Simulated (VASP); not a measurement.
# BIr (P-6m2) in VASP: a series of runs, part 2 of 2

VASP 6.6.1. The steps go on from the part before.

**3. Single point, r2SCAN**

Contents of POSCAR:

```
BIr
1.0
    3.0421080792      0.0000000000      0.0000000000
   -1.5210540396      2.6345428776      0.0000000000
    0.0000000000      0.0000000000      2.7029723100
B Ir
1 1
Direct
    0.3333333333      0.6666666667      0.5000000000
    0.0000000000      0.0000000000      0.0000000000
```

Contents of INCAR.step1:

```
PREC     = Accurate       # precision mode
ENCUT    = 550            # plane-wave cutoff, eV
ISMEAR   = 0              # smearing method
SIGMA    = 0.15           # smearing width, eV
LREAL    = F              # projectors in reciprocal space
LASPH    = T              # aspherical terms in the spheres
NELM     = 120            # most SCF steps
NBANDS   = 17             # bands
GGA      = PE             # functional
ALGO     = Normal         # electronic algorithm
EDIFF    = 1E-5           # SCF threshold, eV
LWAVE    = T              # write WAVECAR
LCHARG   = F              # write CHGCAR
GGA_COMPAT= F
```

Contents of INCAR.step2:

```
PREC     = Accurate       # precision mode
ENCUT    = 550            # plane-wave cutoff, eV
EDIFF    = 1E-6           # SCF threshold, eV
ISMEAR   = 0              # smearing method
SIGMA    = 0.15           # smearing width, eV
LREAL    = F              # projectors in reciprocal space
LASPH    = T              # aspherical terms in the spheres
NELM     = 120            # most SCF steps
ALGO     = Normal         # electronic algorithm
ISIF     = 2              # what is computed and relaxed
LWAVE    = F              # write WAVECAR
LCHARG   = F              # write CHGCAR
METAGGA  = R2SCAN         # meta-GGA
LMIXTAU  = T            
NBANDS   = 17             # bands
ISTART   = 1            
GGA_COMPAT= F
```

Contents of KPOINTS:

```
regular mesh
0
Gamma
  21 21 20
```

Potentials or basis: VASP PAW PBE potentials, release 64 (B, Ir_sv_GW).

The run is started by

```bash
> cat potpaw_PBE.64/B/POTCAR potpaw_PBE.64/Ir_sv_GW/POTCAR > POTCAR
> cp INCAR.step1 INCAR
> mpirun -np 1 vasp_std > vasp.out
> cp INCAR.step2 INCAR
> mpirun -np 1 vasp_std > vasp.out
```

OUTCAR:

```text
PREC = Accurate
   ENCUT = 550
   EDIFF = 1E-6
   ISMEAR = 0
   LREAL = F
   LASPH = T
   NELM = 120
   ISIF = 2
   METAGGA = R2SCAN
   ISTART = 1

 ion  position               nearest neighbor table
   1  0.333  0.667  0.500-   2 2.22   2 2.22   2 2.22   2 2.22   2 2.22   2 2.22
   2  0.000  0.000  0.000-   1 2.22   1 2.22   1 2.22   1 2.22   1 2.22   1 2.22

  LATTYP: Found a hexagonal cell.
 ALAT       =     3.0421080792
 C/A-ratio  =     0.8885194870

  Lattice vectors:

 A1 = (   3.0421080792,   0.0000000000,   0.0000000000)
 A2 = (  -1.5210540396,   2.6345428776,   0.0000000000)
 A3 = (   0.0000000000,   0.0000000000,   2.7029723100)

Analysis of symmetry for initial positions (statically):
=====================================================================
 Subroutine PRICEL returns:
 Original cell was already a primitive cell.

 Routine SETGRP: Setting up the symmetry group for a
 hexagonal supercell.

 Subroutine GETGRP returns: Found 12 space group operations
 (whereof 12 operations were pure point group operations)
 out of a pool of 24 trial point group operations.

The static configuration has the point symmetry D_3h.

[... 159 lines left out ...]
  energy without entropy =      -60.67282873  energy(sigma->0) =      -60.67721099

 E-fermi :  10.7349     XC(G=0): -14.6588

 val. band max:       10.7233281630   @ k =   0.3333   0.3333   0.1000
 cond. band min:      10.7544328995   @ k =   0.4286   0.0952   0.0500
 fundamental gap:      0.0311047364
 Fermi energy:        10.7348572836

 k-point     1 :       0.0000    0.0000    0.0000
  band No.  band energies     occupation
      1     -84.3318      2.00000
      2     -40.5616      2.00000
      3     -40.4347      2.00000
      4     -40.4347      2.00000
      5      -3.1903      2.00000
      6       4.1116      2.00000
[... 457 lines left out ...]
      4     -40.4655      2.00000
      5      -1.7516      2.00000
      6       3.7772      2.00000
[... 9 lines left out ...]
     16      27.1620      0.00000
     17      28.7289      0.00000

 [... further k-points ...]

------------------------ aborting loop because EDIFF is reached ----------------------------------------

  FORCE on cell =-STRESS in cart. coord.  units (eV):
  Direction    XX          YY          ZZ          XY          YZ          ZX
  --------------------------------------------------------------------------------------
  -------------------------------------------------------------------------------------
  Total       -0.4963280     -0.4963280     -0.4387132      0.0000000      0.0000000      0.0000000
  in kB      -36.7077591    -36.7077591    -32.4466410      0.0000000      0.0000000      0.0000000
  external PRESSURE =     -35.2873864 kB  Pullay stress =       0.0000000 kB

 VOLUME and BASIS-vectors are now :
 -----------------------------------------------------------------------------
  energy-cutoff  :      550.00
  volume of cell :       21.66
      direct lattice vectors                 reciprocal lattice vectors
     3.042108079  0.000000000  0.000000000     0.328719419  0.189786245  0.000000000
    -1.521054040  2.634542878  0.000000000     0.000000000  0.379572490  0.000000000
     0.000000000  0.000000000  2.702972310     0.000000000  0.000000000  0.369963094

 POSITION                                       TOTAL-FORCE (eV/Angst)
 -----------------------------------------------------------------------------------
     -0.00000      1.75636      1.35149         0.000000     -0.000000      0.000000
      0.00000      0.00000      0.00000        -0.000000      0.000000      0.000000
 -----------------------------------------------------------------------------------
    total drift:                               -0.000000      0.000000      0.000000

  FREE ENERGIE OF THE ION-ELECTRON SYSTEM (eV)
  ---------------------------------------------------
  free  energy   TOTEN  =       -60.6815932366 eV

  energy  without entropy=      -60.6728287338  energy(sigma->0) =      -60.67721099
```

OSZICAR.step1:

```text
N       E                     dE             d eps       ncg     rms          rms(c)
DAV:   1     0.127710028561E+03    0.12771E+03   -0.13561E+04 18232   0.127E+03
DAV:   2    -0.174550125510E+02   -0.14517E+03   -0.14204E+03 22991   0.369E+02
DAV:   3    -0.200197389693E+02   -0.25647E+01   -0.25473E+01 19813   0.460E+01
DAV:   4    -0.200261259985E+02   -0.63870E-02   -0.63855E-02 22683   0.257E+00
DAV:   5    -0.200261386474E+02   -0.12649E-04   -0.12648E-04 19883   0.115E-01    0.647E+01
DAV:   6    -0.167137357159E+02    0.33124E+01   -0.13636E+01 18990   0.280E+01    0.369E+01
DAV:   7    -0.165329580219E+02    0.18078E+00   -0.14141E+00 18610   0.105E+01    0.258E+01
DAV:   8    -0.165119870919E+02    0.20971E-01   -0.60408E-02 19292   0.257E+00    0.562E+00
DAV:   9    -0.165094345672E+02    0.25525E-02   -0.95252E-03 20566   0.897E-01    0.206E-01
DAV:  10    -0.165094311827E+02    0.33845E-05   -0.25942E-04 19585   0.149E-01    0.229E-01
DAV:  11    -0.165094323288E+02   -0.11461E-05   -0.91101E-06 13296   0.278E-02
   1 F= -.16509432E+02 E0= -.16504709E+02  d E =-.944641E-02
```

Run time: 3.7 min. Hardware: 1 thread of Intel Xeon 6975P-C (Granite Rapids), shared host; peak memory 0.33 GiB.

Results:

* Free energy: -60.6816 eV
* Pressure: -3.5 GPa
* Band gap on the k mesh: zero (bands 10 and 11 overlap by 1.41 eV)

Caveat: the cell stands under tension; the PAW data sets were made with another functional, which shifts forces and pressure a little; spin-orbit coupling is left out, which moves the levels of the heavy elements.
